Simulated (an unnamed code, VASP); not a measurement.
Given: the input of a run of VASP 6.6.1 on CsTiS2.

File INCAR:

```
PREC     = Accurate       # precision mode
ENCUT    = 520            # plane-wave cutoff, eV
EDIFF    = 1E-7           # SCF threshold, eV
ISMEAR   = -1             # smearing method
SIGMA    = 0.05           # smearing width, eV
LREAL    = False          # projectors in reciprocal space
LASPH    = True           # aspherical terms in the spheres
NELM     = 60             # most SCF steps
ALGO     = Normal         # electronic algorithm
ISIF     = 2              # what is computed and relaxed
LWAVE    = False          # write WAVECAR
LCHARG   = False          # write CHGCAR
GGA      = PE             # functional
NBANDS   = 24             # bands
```

KPOINTS

```
regular mesh
0
Gamma
  8 8 8
```

Contents of POSCAR:

```
CsTiS2
1.0
    1.8525584650      1.0695751284      7.9113185236
   -1.8525584650      1.0695751284      7.9113185236
    0.0000000000     -2.1391502569      7.9113185236
Cs Ti S
1 1 2
Direct
    0.8331600000      0.8331600000      0.8331600000
    0.0024786700      0.0024786700      0.0024786700
    0.3918236700      0.3918236700      0.3918236700
    0.6125373300      0.6125373300      0.6125373300
```

Potentials or basis: VASP PAW PBE potentials, release 64 (Cs_sv, Ti_sv, S).

The run is started by

```console
$ cat potpaw_PBE.64/Cs_sv/POTCAR potpaw_PBE.64/Ti_sv/POTCAR potpaw_PBE.64/S/POTCAR > POTCAR
$ mpirun -np 1 vasp_std > vasp.out
```

Question: Translate it to the unnamed code. Potentials there: unnamed-code PAW.

Answer: As run (the cutoff follows the program's own potentials):

input.yaml

```yaml
crystal:
  lattice:
    - [1.852558465, 1.0695751284, 7.9113185236]
    - [-1.852558465, 1.0695751284, 7.9113185236]
    - [0.0, -2.1391502569, 7.9113185236]
  atoms:
    - { symbol: Cs, position: [0.83316, 0.83316, 0.83316] }
    - { symbol: Ti, position: [0.00247867, 0.00247867, 0.00247867] }
    - { symbol: S, position: [0.39182367, 0.39182367, 0.39182367] }
    - { symbol: S, position: [0.61253733, 0.61253733, 0.61253733] }
hamiltonian:
  xc: pbe
  pseudopotentials: { kind: paw }
kpoints:
  mp_grid: { grid: [8, 8, 8] }
scf:
  occupations: { method: fermi_dirac, width: 0.05 }
output:
  forces: true
  stress: true
  eigenvalues: true
```

Potentials or basis: unnamed-code PAW.

Run with:

```bash
$ dft run input.yaml --threads 2 --pin off --max-ram 5120MiB --backend cpu --events-out ev --progress --plain --runs-dir out
```

Both were run:

|  | VASP | unnamed code | unnamed code less VASP |
| --- | --- | --- | --- |
| gap on the k mesh at the Fermi level (eV) | none | none | - |
| pressure (GPa) | 0.4 | 0.3 | -0.11 |
| largest component of the traceless stress (GPa) | 1.14 | 1.14 | -0.004 |
| rms of the force components (eV/Å) | 0.070 | 0.074 | +0.0039 |

Atom by atom the forces differ by 0.004 eV/Å (rms over components). A gap of «none» marks a metal or a gap that the smearing closes.

The runs have no spin-orbit coupling, so splittings on Cs are missing.

Run times:

|  | VASP | unnamed code |
| --- | --- | --- |
| wall time | not given | 5 s |
| run on | 1 core | 2 threads |
| processor | Intel Xeon Platinum 8375C (Ice Lake) | Arm Neoverse V2 |
| launch command | `mpirun -np 1 vasp_std > vasp.out` | `dft run input.yaml --threads 2 --pin off --max-ram 5120MiB --backend cpu --events-out ev --progress --plain --runs-dir out` |

Each time is that of a single run on a shared host, so it is rough. A run may also have computed things that aren't shown. The unnamed code was a development build. These times show the scale of the cost.
